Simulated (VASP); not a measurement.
# Li2CoCl4: the relaxed cell at several levels, part 2 of 3

How much does the cell of Li2CoCl4 depend on the functional? The start is a computed cell from the Materials Project.

VASP 6.6.1, plane waves and PAW; the level of theory is named at each step.

Still holding for the runs below: The cell holds one magnetic atom, so no antiferromagnetic order fits into it. Experiment finds antiferromagnetic order in this phase (below 6.8 K, arxiv:2307.06899), so this ferromagnetic run describes another state.

So far. Step 2 (Relaxation with LDA): It ends with a largest force of 0.005 eV/Å and a pressure of 0.01 GPa. The conventional cell has a = 7.012, b = 9.898 and c = 3.418 Å.

## (3) Relaxation with PBEsol

This step: PBEsol, spin-polarised from a ferromagnetic start (one magnetic atom a cell); plane waves and PAW (Li_sv, Co, Cl) (VASP 6.6.1).

PBEsol restores the gradient expansion of exchange and is tuned for the cells of solids.

File INCAR:

```
SYSTEM = Li2CoCl4
PREC = Accurate
ENCUT = 700
EDIFF = 1E-06
NELM = 100
ISMEAR = -1
SIGMA = 0.05
LREAL = .FALSE.
ALGO = Normal
GGA = PS
NBANDS = 34
ISPIN = 2
MAGMOM = 0 0 2 0 0 0 0
LASPH = .TRUE.
LMAXMIX = 4
LORBIT = 11
LWAVE = .FALSE.
LCHARG = .FALSE.
KPAR = 8
IBRION = 2
NSW = 60
ISIF = 3
EDIFFG = -0.01
```

File POSCAR:

```
Li2CoCl4
1.0
    3.6192217400     -4.9155678900      0.0000000000
    3.6192217400      4.9155678900      0.0000000000
    0.0000000000      0.0000000000      3.5894800800
Li Co Cl
2 1 4
Direct
    0.5000000000      0.0000000000      0.5000000000
    0.0000000000      0.5000000000      0.5000000000
    0.0000000000      0.0000000000      0.0000000000
    0.7713001700      0.7713001700      0.5000000000
    0.7664696000      0.2335304000      0.0000000000
    0.2286998300      0.2286998300      0.5000000000
    0.2335304000      0.7664696000      0.0000000000
```

File KPOINTS:

```
Automatic mesh
0
Gamma
4 4 6
0 0 0
```

Potentials, in the order of the species: Li_sv, Co and Cl (PBE family, release 64).

Command:

```console
> mpirun -np 8 vasp_std
```

The log of the run:

```text
[banner, memory and clock lines left out]
running    8 mpi-ranks, on    1 nodes
 distrk:  each k-point on    1 cores,    8 groups
 distr:  one band on    1 cores,    1 groups

 POSCAR found type information on POSCAR LiCoCl
 POSCAR found :  3 types and       7 ions
 [... a notice as in an earlier step ...]

 [... a notice as in an earlier step ...]

 LDA part: xc-table for (Slater+PW92), standard interpolation
 POSCAR, INCAR and KPOINTS ok, starting setup
 FFT: planning ... GRIDC
 FFT: planning ... GRID_SOFT
 FFT: planning ... GRID
 WAVECAR not read
 entering main loop
       N       E                     dE             d eps       ncg     rms          rms(c)
DAV:   1     0.410640886771E+03    0.41064E+03   -0.21056E+04  3808   0.151E+03
DAV:   2     0.254557573859E+02   -0.38519E+03   -0.35657E+03  4136   0.346E+02
DAV:   3    -0.244442772566E+02   -0.49900E+02   -0.49036E+02  4670   0.126E+02
DAV:   4    -0.298968442261E+02   -0.54526E+01   -0.54168E+01  6968   0.299E+01
DAV:   5    -0.300988097373E+02   -0.20197E+00   -0.20173E+00  5424   0.565E+00    0.156E+01
DAV:   6    -0.298463666368E+02    0.25244E+00   -0.23253E+01  4930   0.467E+01    0.214E+01
DAV:   7    -0.284331633742E+02    0.14132E+01   -0.65659E+00  4986   0.542E+01    0.833E+00
DAV:   8    -0.284824438438E+02   -0.49280E-01   -0.97371E-01  5376   0.642E+00    0.365E+00
DAV:   9    -0.284916675578E+02   -0.92237E-02   -0.45996E-01  5612   0.715E+00    0.249E+00
DAV:  10    -0.284710541535E+02    0.20613E-01   -0.10620E-01  5688   0.218E+00    0.162E+00
DAV:  11    -0.284468732470E+02    0.24181E-01   -0.10483E-01  5604   0.191E+00    0.798E-01
DAV:  12    -0.284492171386E+02   -0.23439E-02   -0.19941E-02  5456   0.125E+00    0.637E-01
DAV:  13    -0.284478773550E+02    0.13398E-02   -0.30393E-02  5532   0.970E-01    0.437E-01
DAV:  14    -0.284473274784E+02    0.54988E-03   -0.34649E-03  5974   0.389E-01    0.378E-01
DAV:  15    -0.284455929664E+02    0.17345E-02   -0.45141E-03  5604   0.604E-01    0.258E-01
DAV:  16    -0.284469061426E+02   -0.13132E-02   -0.38158E-03  5484   0.327E-01    0.305E-01
DAV:  17    -0.284466593133E+02    0.24683E-03   -0.33879E-03  5218   0.405E-01    0.109E-01
DAV:  18    -0.284467117816E+02   -0.52468E-04   -0.74377E-04  5750   0.156E-01    0.620E-02
DAV:  19    -0.284467351089E+02   -0.23327E-04   -0.24532E-04  5480   0.118E-01    0.365E-02
DAV:  20    -0.284467441499E+02   -0.90410E-05   -0.29696E-04  5188   0.113E-01    0.109E-02
DAV:  21    -0.284467468991E+02   -0.27492E-05   -0.17514E-05  4798   0.259E-02    0.675E-03
DAV:  22    -0.284467470396E+02   -0.14044E-06   -0.98772E-07  3264   0.668E-03
   1 F= -.28446747E+02 E0= -.28419483E+02  d E =-.284467E+02  mag=     2.9991
 curvature:   0.00 expect dE= 0.000E+00 dE for cont linesearch  0.000E+00
 trial: gam= 0.00000 g(F)=  0.200E-01 g(S)=  0.377E-01 ort = 0.000E+00 (trialstep = 0.100E+01)
 search vector abs. value=  0.577E-01
 bond charge predicted
       N       E                     dE             d eps       ncg     rms          rms(c)
DAV:   1    -0.285404752066E+02   -0.93728E-01   -0.50050E+00  3942   0.114E+01    0.211E+00
DAV:   2    -0.285040743814E+02    0.36401E-01   -0.30374E-01  5142   0.425E+00    0.120E+00
DAV:   3    -0.284847242626E+02    0.19350E-01   -0.64209E-02  5566   0.245E+00    0.814E-01
DAV:   4    -0.284936205018E+02   -0.88962E-02   -0.52859E-02  5714   0.128E+00    0.104E+00
DAV:   5    -0.284958832314E+02   -0.22627E-02   -0.77727E-03  5226   0.535E-01    0.108E+00
DAV:   6    -0.284965207966E+02   -0.63757E-03   -0.87341E-04  5530   0.262E-01    0.113E+00
DAV:   7    -0.284892897684E+02    0.72310E-02   -0.16052E-02  5180   0.103E+00    0.641E-01
DAV:   8    -0.284856283633E+02    0.36614E-02   -0.27999E-02  5690   0.124E+00    0.532E-01
DAV:   9    -0.284860030661E+02   -0.37470E-03   -0.41277E-03  5488   0.423E-01    0.484E-01
DAV:  10    -0.284859646076E+02    0.38458E-04   -0.50618E-03  5326   0.611E-01    0.238E-01
DAV:  11    -0.284857513206E+02    0.21329E-03   -0.88474E-04  5832   0.290E-01    0.867E-02
DAV:  12    -0.284857296246E+02    0.21696E-04   -0.16932E-04  6034   0.101E-01    0.297E-02
DAV:  13    -0.284857333133E+02   -0.36888E-05   -0.30563E-05  5378   0.338E-02    0.133E-02
DAV:  14    -0.284857343560E+02   -0.10427E-05   -0.61636E-06  4254   0.133E-02    0.860E-03
DAV:  15    -0.284857347285E+02   -0.37245E-06   -0.15790E-06  2768   0.827E-03
   2 F= -.28485735E+02 E0= -.28458977E+02  d E =-.389877E-01  mag=     2.9999
[...]
3 F= -.28493746E+02 E0= -.28467346E+02  d E =-.469994E-01  mag=     3.0000
[...]
4 F= -.28506421E+02 E0= -.28479960E+02  d E =-.126747E-01  mag=     2.9999
[...]
5 F= -.28507233E+02 E0= -.28481014E+02  d E =-.134863E-01  mag=     2.9999
[...]
6 F= -.28508820E+02 E0= -.28482829E+02  d E =-.158758E-02  mag=     2.9999
[...]
7 F= -.28509900E+02 E0= -.28484932E+02  d E =-.266723E-02  mag=     2.9999
[...]
8 F= -.28510170E+02 E0= -.28484852E+02  d E =-.293775E-02  mag=     2.9999
 curvature:  -1.96 expect dE=-0.264E-03 dE for cont linesearch -0.868E-07
 trial: gam= 0.07840 g(F)=  0.433E-04 g(S)=  0.918E-04 ort = 0.841E-05 (trialstep = 0.175E+01)
 search vector abs. value=  0.146E-03
 bond charge predicted
       N       E                     dE             d eps       ncg     rms          rms(c)
DAV:   1    -0.285109199608E+02   -0.74951E-03   -0.36586E-02  4098   0.114E+00    0.220E-01
DAV:   2    -0.285104640000E+02    0.45596E-03   -0.35493E-03  5952   0.624E-01    0.164E-01
DAV:   3    -0.285102133238E+02    0.25068E-03   -0.43850E-04  5498   0.335E-01    0.114E-01
DAV:   4    -0.285100751314E+02    0.13819E-03   -0.32494E-04  5544   0.139E-01    0.676E-02
DAV:   5    -0.285103603955E+02   -0.28526E-03   -0.19851E-04  5340   0.860E-02    0.149E-01
DAV:   6    -0.285103699634E+02   -0.95679E-05   -0.14360E-05  5348   0.410E-02    0.141E-01
DAV:   7    -0.285103064420E+02    0.63521E-04   -0.10541E-04  5302   0.107E-01    0.837E-02
DAV:   8    -0.285102626882E+02    0.43754E-04   -0.11793E-04  5778   0.995E-02    0.186E-02
DAV:   9    -0.285102605856E+02    0.21026E-05   -0.18060E-05  5708   0.313E-02    0.109E-02
DAV:  10    -0.285102599775E+02    0.60803E-06   -0.10892E-06  2692   0.840E-03
   9 F= -.28510260E+02 E0= -.28485158E+02  d E =-.895285E-04  mag=     2.9999
 trial-energy change:   -0.000090  1 .order   -0.000100   -0.000237    0.000036
 step:   1.4577(harm=  1.5154)  dis= 0.00169  next Energy=   -28.510263 (dE=-0.926E-04)
 reached required accuracy - stopping structural energy minimisation
```

Elapsed: 6 min, on 8 MPI ranks of Intel Xeon 6975P-C (Granite Rapids), shared host; peak memory 4.7 GiB; 48 min of CPU time.

OUTCAR, selected parts (step 3):

```text
The static configuration has the point symmetry D_2h.

 Found     28 irreducible k-points:

   NELECT =      43.0000    total number of electrons

 E-fermi :   2.9061

 spin component 1
 k-point     1 :       0.0000    0.0000    0.0000
  band No.  band energies     occupation
    ...
     19       1.0138      1.00000
     20       1.0207      1.00000
     21       1.5044      1.00000
     22       2.4687      0.99984
     23       2.5176      0.99958
     24       6.9893      0.00000
     25       8.1406      0.00000
     26       8.1455      0.00000
     27       8.4282      0.00000
     28       9.7580      0.00000
    ...

 k-point     2 :       0.2500    0.0000    0.0000
  band No.  band energies     occupation
    ...
     19       0.9831      1.00000
     20       0.9848      1.00000
     21       1.4706      1.00000
     22       2.3980      0.99996
     23       2.4558      0.99988
     24       7.5653      0.00000
     25       8.2874      0.00000
     26       8.7040      0.00000
     27       8.7810      0.00000
     28      10.1340      0.00000
    ...

 k-point     3 :       0.5000    0.0000    0.0000
  band No.  band energies     occupation
    ...
     19       0.9019      1.00000
     20       0.9626      1.00000
     21       1.4281      1.00000
     22       2.3151      0.99999
     23       2.4463      0.99990
     24       8.3570      0.00000
     25       8.4244      0.00000
     26       8.8332      0.00000
     27       9.4937      0.00000
     28      10.5746      0.00000
    ...

 k-point     4 :       0.2500    0.2500    0.0000
  band No.  band energies     occupation
    ...
     19       0.9559      1.00000
     20       1.0320      1.00000
     21       1.4369      1.00000
     22       2.2547      1.00000
     23       2.4429      0.99991
     24       8.2498      0.00000
     25       8.9081      0.00000
     26       8.9575      0.00000
     27       9.0532      0.00000
     28      10.4339      0.00000
    ...

  Total       -0.0683546      0.0102428     -0.0476738      0.0000000      0.0000000      0.0000000
  in kB       -0.8648430      0.1295955     -0.6031841      0.0000000      0.0000000      0.0000000
  external PRESSURE =      -0.4461439 kB  Pullay stress =       0.0000000 kB

  energy-cutoff  :      700.00
  volume of cell :      126.63
      direct lattice vectors                 reciprocal lattice vectors
     3.594269063 -5.062845109  0.000000000     0.139110342 -0.098758700  0.000000000
     3.594269063  5.062845109  0.000000000     0.139110342  0.098758700  0.000000000
     0.000000000  0.000000000  3.479409844     0.000000000  0.000000000  0.287405061

 POSITION                                       TOTAL-FORCE (eV/Angst)
 -----------------------------------------------------------------------------------
      1.79713     -2.53142      1.73970         0.000000      0.000000      0.000000
      1.79713      2.53142      1.73970         0.000000      0.000000      0.000000
      0.00000      0.00000      0.00000         0.000000      0.000000      0.000000
      5.53901      0.00000      1.73970         0.003513      0.000000     -0.000000
      3.59427     -2.64773      0.00000         0.000000     -0.007949      0.000000
      1.64953      0.00000      1.73970        -0.003513      0.000000      0.000000
      3.59427      2.64773      3.47941         0.000000      0.007949      0.000000
 -----------------------------------------------------------------------------------
    total drift:                                0.000000      0.000000     -0.000000

  FREE ENERGIE OF THE ION-ELECTRON SYSTEM (eV)
  ---------------------------------------------------
  free  energy   TOTEN  =       -28.5102599775 eV

  energy  without entropy=      -28.4600550925  energy(sigma->0) =      -28.48515754

 total charge
# of ion       s       p       d       tot
------------------------------------------
    1        2.009   0.041   0.000   2.050
    2        2.009   0.041   0.000   2.050
    3        0.309   0.357   7.132   7.798
    4        1.588   3.511   0.000   5.099
    5        1.583   3.545   0.000   5.128
    6        1.588   3.511   0.000   5.099
    7        1.583   3.545   0.000   5.128
--------------------------------------------------
tot         10.670  14.550   7.132  32.352

 magnetization (x)
# of ion       s       p       d       tot
------------------------------------------
    1        0.000   0.000   0.000   0.000
    2        0.000   0.000   0.000   0.000
    3        0.009   0.008   2.453   2.470
    4        0.007   0.123   0.000   0.130
    5        0.004   0.057   0.000   0.061
    6        0.007   0.123   0.000   0.130
    7        0.004   0.057   0.000   0.061
--------------------------------------------------
tot          0.031   0.368   2.453   2.852

[... 8 parts as in an earlier step ...]

[... 9 further parts left out ...]
```

The PAW data sets were made with PBE, which is usual practice but a small mismatch for other functionals.

Step by step:

```tsv
step	energy less that of the first step (eV)	largest force (eV/Å)	pressure (GPa)	volume (Å³)
1	0.0000	0.4552	0.60	127.72
2	-0.0390	0.1612	-0.35	128.96
3	-0.0470	0.1203	-0.99	129.97
4	-0.0597	0.0291	-0.30	127.94
5	-0.0605	0.0780	-0.07	127.33
6	-0.0621	0.0588	-0.03	127.04
7	-0.0632	0.0153	0.10	126.17
8	-0.0634	0.0184	0.06	126.44
9	-0.0635	0.0079	-0.04	126.63
```

```tsv
conventional cell, symmetrised	before	after	change
a (Å)	7.238	7.189	-0.7 %
b (Å)	9.831	10.126	+3.0 %
c (Å)	3.589	3.479	-3.1 %
volume (Å³/atom)	18.25	18.09	-0.9 %
```

The atoms that moved most (Å, as changes of fractional coordinates times the final cell):

```tsv
atom	dx	dy	dz	length
Cl7	0.000	-0.050	0.000	0.050
Cl5	0.000	0.050	0.000	0.050
Cl6	0.006	0.000	0.000	0.006
Cl4	-0.006	0.000	0.000	0.006
```

Final coordinates:

```xyz
7
Lattice="3.5943 -5.0628 0.0000 3.5943 5.0628 0.0000 0.0000 0.0000 3.4794" Properties=species:S:1:pos:R:3 pbc="T T T"
Li    1.7971   -2.5314    1.7397
Li    1.7971    2.5314    1.7397
Co    0.0000    0.0000    0.0000
Cl    5.5390    0.0000    1.7397
Cl    3.5943   -2.6477    0.0000
Cl    1.6495    0.0000    1.7397
Cl    3.5943    2.6477    0.0000
```

This step gave:

```
free energy (TOTEN)                               : -28.51 eV
energy at zero smearing                           : -28.49 eV
Fermi energy                                      : 2.906 eV
pressure                                          : -0.04461 GPa
moment of the cell, from the last line of the log : 3.000 μB
SCF cycles over all ionic steps                   : 131
```

Spin moment in the PAW sphere by atom:

```tsv
atom	spin moment in the PAW sphere (μB)
Li1	0.00
Li2	0.00
Co3	2.47
Cl4	0.13
Cl5	0.06
Cl6	0.13
Cl7	0.06
```

It ends at 18.09 Å³/atom, -0.9 % from the start, with -0.04 GPa left. The conventional cell has a = 7.189, b = 10.126 and c = 3.479 Å.

## (4) Relaxation with r2SCAN

This step: r2SCAN, spin-polarised from a ferromagnetic start (one magnetic atom a cell); plane waves and PAW (Li_sv, Co, Cl) (VASP 6.6.1).

r2SCAN adds the kinetic-energy density, costs more than a GGA and is run with LASPH.

Edit INCAR of step 3 so:

```diff
@@ -9,3 +9,4 @@
 ALGO = Normal
-GGA = PS
+METAGGA = R2SCAN
+LASPH = .TRUE.
 NBANDS = 34
@@ -13,3 +14,2 @@
 MAGMOM = 0 0 2 0 0 0 0
-LASPH = .TRUE.
 LMAXMIX = 4
```

POSCAR is that of step 3.

KPOINTS is that of step 3.

Command:

```console
> mpirun -np 8 vasp_std
```

The log of the run:

```text
[banner, memory and clock lines left out]
running    8 mpi-ranks, on    1 nodes
[...]
[... a notice as in an earlier step ...]

 [... a notice as in an earlier step ...]

 LDA part: xc-table for (None), standard interpolation
 POSCAR, INCAR and KPOINTS ok, starting setup
[...]
entering main loop
       N       E                     dE             d eps       ncg     rms          rms(c)
DAV:   1     0.389990799760E+03    0.38999E+03   -0.21513E+04  3808   0.155E+03
DAV:   2    -0.621833769613E+01   -0.39621E+03   -0.36688E+03  4156   0.354E+02
DAV:   3    -0.573060727038E+02   -0.51088E+02   -0.50262E+02  4678   0.129E+02
DAV:   4    -0.632060641736E+02   -0.59000E+01   -0.58578E+01  7032   0.306E+01
[...]
DAV:  16    -0.531977738415E+02   -0.90551E-05   -0.19927E-05  5374   0.420E-02    0.152E-02
DAV:  17    -0.531977650118E+02    0.88298E-05   -0.47301E-06  4570   0.176E-02    0.659E-03
DAV:  18    -0.531977646794E+02    0.33236E-06   -0.80077E-07  3802   0.893E-03
[...]
2 F= -.53338153E+02 E0= -.53338147E+02  d E =-.140389E+00  mag=     3.0000
   3 F= -.53339380E+02 E0= -.53339374E+02  d E =-.141615E+00  mag=     3.0000
   4 F= -.53360038E+02 E0= -.53360031E+02  d E =-.206576E-01  mag=     3.0000
   5 F= -.53364719E+02 E0= -.53364711E+02  d E =-.253385E-01  mag=     3.0000
   6 F= -.53365355E+02 E0= -.53365347E+02  d E =-.259746E-01  mag=     3.0000
   7 F= -.53366592E+02 E0= -.53366584E+02  d E =-.123707E-02  mag=     3.0000
   8 F= -.53366635E+02 E0= -.53366626E+02  d E =-.127974E-02  mag=     3.0000
   9 F= -.53366953E+02 E0= -.53366945E+02  d E =-.159861E-02  mag=     3.0000
  10 F= -.53367451E+02 E0= -.53367443E+02  d E =-.497397E-03  mag=     3.0000
  11 F= -.53367565E+02 E0= -.53367557E+02  d E =-.612032E-03  mag=     3.0000
  12 F= -.53367714E+02 E0= -.53367705E+02  d E =-.760420E-03  mag=     3.0000
  13 F= -.53367962E+02 E0= -.53367953E+02  d E =-.248067E-03  mag=     3.0000
  14 F= -.53368038E+02 E0= -.53368030E+02  d E =-.324566E-03  mag=     3.0000
  15 F= -.53368238E+02 E0= -.53368229E+02  d E =-.199303E-03  mag=     3.0000
 trial-energy change:   -0.000199  1 .order   -0.000132   -0.000243   -0.000021
 step:   2.0834(harm=  2.2058)  dis= 0.00347  next Energy=   -53.368238 (dE=-0.200E-03)
 reached required accuracy - stopping structural energy minimisation
```

Wall time 18 min (8 MPI ranks); peak memory 5 GiB.

From OUTCAR (step 4):

```text
  Total        0.0207550      0.0694372     -0.0023181      0.0000000      0.0000000      0.0000000
  in kB        0.2551373      0.8535777     -0.0284953      0.0000000      0.0000000      0.0000000
  external PRESSURE =       0.3600732 kB  Pullay stress =       0.0000000 kB

 POSITION                                       TOTAL-FORCE (eV/Angst)
 -----------------------------------------------------------------------------------
      1.78827     -2.59162      1.75766         0.000000      0.000000      0.000000
      5.36482     -2.59162      1.75766        -0.000000     -0.000000      0.000000
      3.57655     -5.18325      3.51531         0.000000      0.000000      0.000000
      5.48583      0.00000      1.75766         0.000709      0.000000      0.000000
      3.57655     -2.70353      0.00000         0.000000     -0.003845      0.000000
      1.66726      0.00000      1.75766        -0.000709      0.000000      0.000000
      3.57655      2.70353      0.00000         0.000000      0.003845      0.000000
 -----------------------------------------------------------------------------------
    total drift:                                0.000000     -0.000000      0.000000

  FREE ENERGIE OF THE ION-ELECTRON SYSTEM (eV)
  ---------------------------------------------------
  free  energy   TOTEN  =       -53.3682376916 eV

  energy  without entropy=      -53.3682212096  energy(sigma->0) =      -53.36822945

 magnetization (x)
# of ion       s       p       d       tot
------------------------------------------
    1       -0.000  -0.000   0.000  -0.000
    2       -0.000  -0.000   0.000  -0.000
    3        0.020   0.014   2.578   2.612
    4        0.008   0.108   0.000   0.116
    5        0.003   0.031   0.000   0.034
    6        0.008   0.108   0.000   0.116
    7        0.003   0.031   0.000   0.034
--------------------------------------------------
tot          0.042   0.291   2.578   2.911

[... 2 parts as in an earlier step ...]

[... 2 further parts left out ...]
[key lines of the parts left out:]
E-fermi :   2.4956
```

The gap is read on the k-mesh alone, so it is an upper bound where the band edges lie off the mesh.

Step by step:

```tsv
step	energy less that of the first step (eV)	largest force (eV/Å)	pressure (GPa)	volume (Å³)
1	0.0000	0.9143	2.62	127.72
2	-0.1404	0.1344	-0.62	133.26
3	-0.1416	0.1358	-0.99	134.07
4	-0.1623	0.0327	-0.42	132.35
5	-0.1670	0.0675	-0.08	131.43
6	-0.1676	0.1054	0.08	131.00
7	-0.1688	0.0625	-0.02	131.03
8	-0.1689	0.0566	-0.20	131.07
9	-0.1692	0.0351	-0.12	131.05
10	-0.1697	0.0252	-0.03	130.69
11	-0.1698	0.0224	0.01	130.58
12	-0.1699	0.0198	0.06	130.35
13	-0.1702	0.0160	0.01	130.41
14	-0.1703	0.0171	-0.04	130.47
15	-0.1705	0.0038	0.04	130.33
```

```tsv
conventional cell, symmetrised	before	after	change
a (Å)	7.238	7.153	-1.2 %
b (Å)	9.831	10.366	+5.4 %
c (Å)	3.589	3.515	-2.1 %
volume (Å³/atom)	18.25	18.62	+2.0 %
```

The atoms that moved most (Å, as changes of fractional coordinates times the final cell):

```tsv
atom	dx	dy	dz	length
Cl7	0.000	-0.059	0.000	0.059
Cl5	0.000	0.059	0.000	0.059
Cl6	0.031	0.000	0.000	0.031
Cl4	-0.031	0.000	0.000	0.031
```

Final coordinates:

```xyz
7
Lattice="3.5765 -5.1832 0.0000 3.5765 5.1832 0.0000 0.0000 0.0000 3.5153" Properties=species:S:1:pos:R:3 pbc="T T T"
Li    1.7883   -2.5916    1.7577
Li    1.7883    2.5916    1.7577
Co    0.0000    0.0000    0.0000
Cl    5.4858    0.0000    1.7577
Cl    3.5765   -2.7035    0.0000
Cl    1.6673    0.0000    1.7577
Cl    3.5765    2.7035    0.0000
```

A gap read on the k-mesh alone can miss the band edges.

Spin moment in the PAW sphere by atom:

```tsv
atom	spin moment in the PAW sphere (μB)
Li1	0.00
Li2	0.00
Co3	2.61
Cl4	0.12
Cl5	0.03
Cl6	0.12
Cl7	0.03
```

It ends at 18.62 Å³/atom, +2.0 % from the start, with 0.04 GPa left. The conventional cell has a = 7.153, b = 10.366 and c = 3.515 Å.

[end of part 2 of 3]

[Lines on the potential files, build, host, timing and source positions are cut from VASP's logs without a mark.]

[Logs are printed without paths, hosts, clocks, repeated set-up lines and the standing remarks that a program may print on its own settings, such as how far it seeks lower states.]

[Hosts, paths, dates, database ids (printed as entryN), source tags and the programs' standing remarks are cut or masked in the printed files.]

[A measured line is paired with the nearest computed mode of its activity, which favours agreement.]

[In band tables of VASP the shares of atoms and orbitals are scaled to a sum of 1 inside the atoms' spheres.]
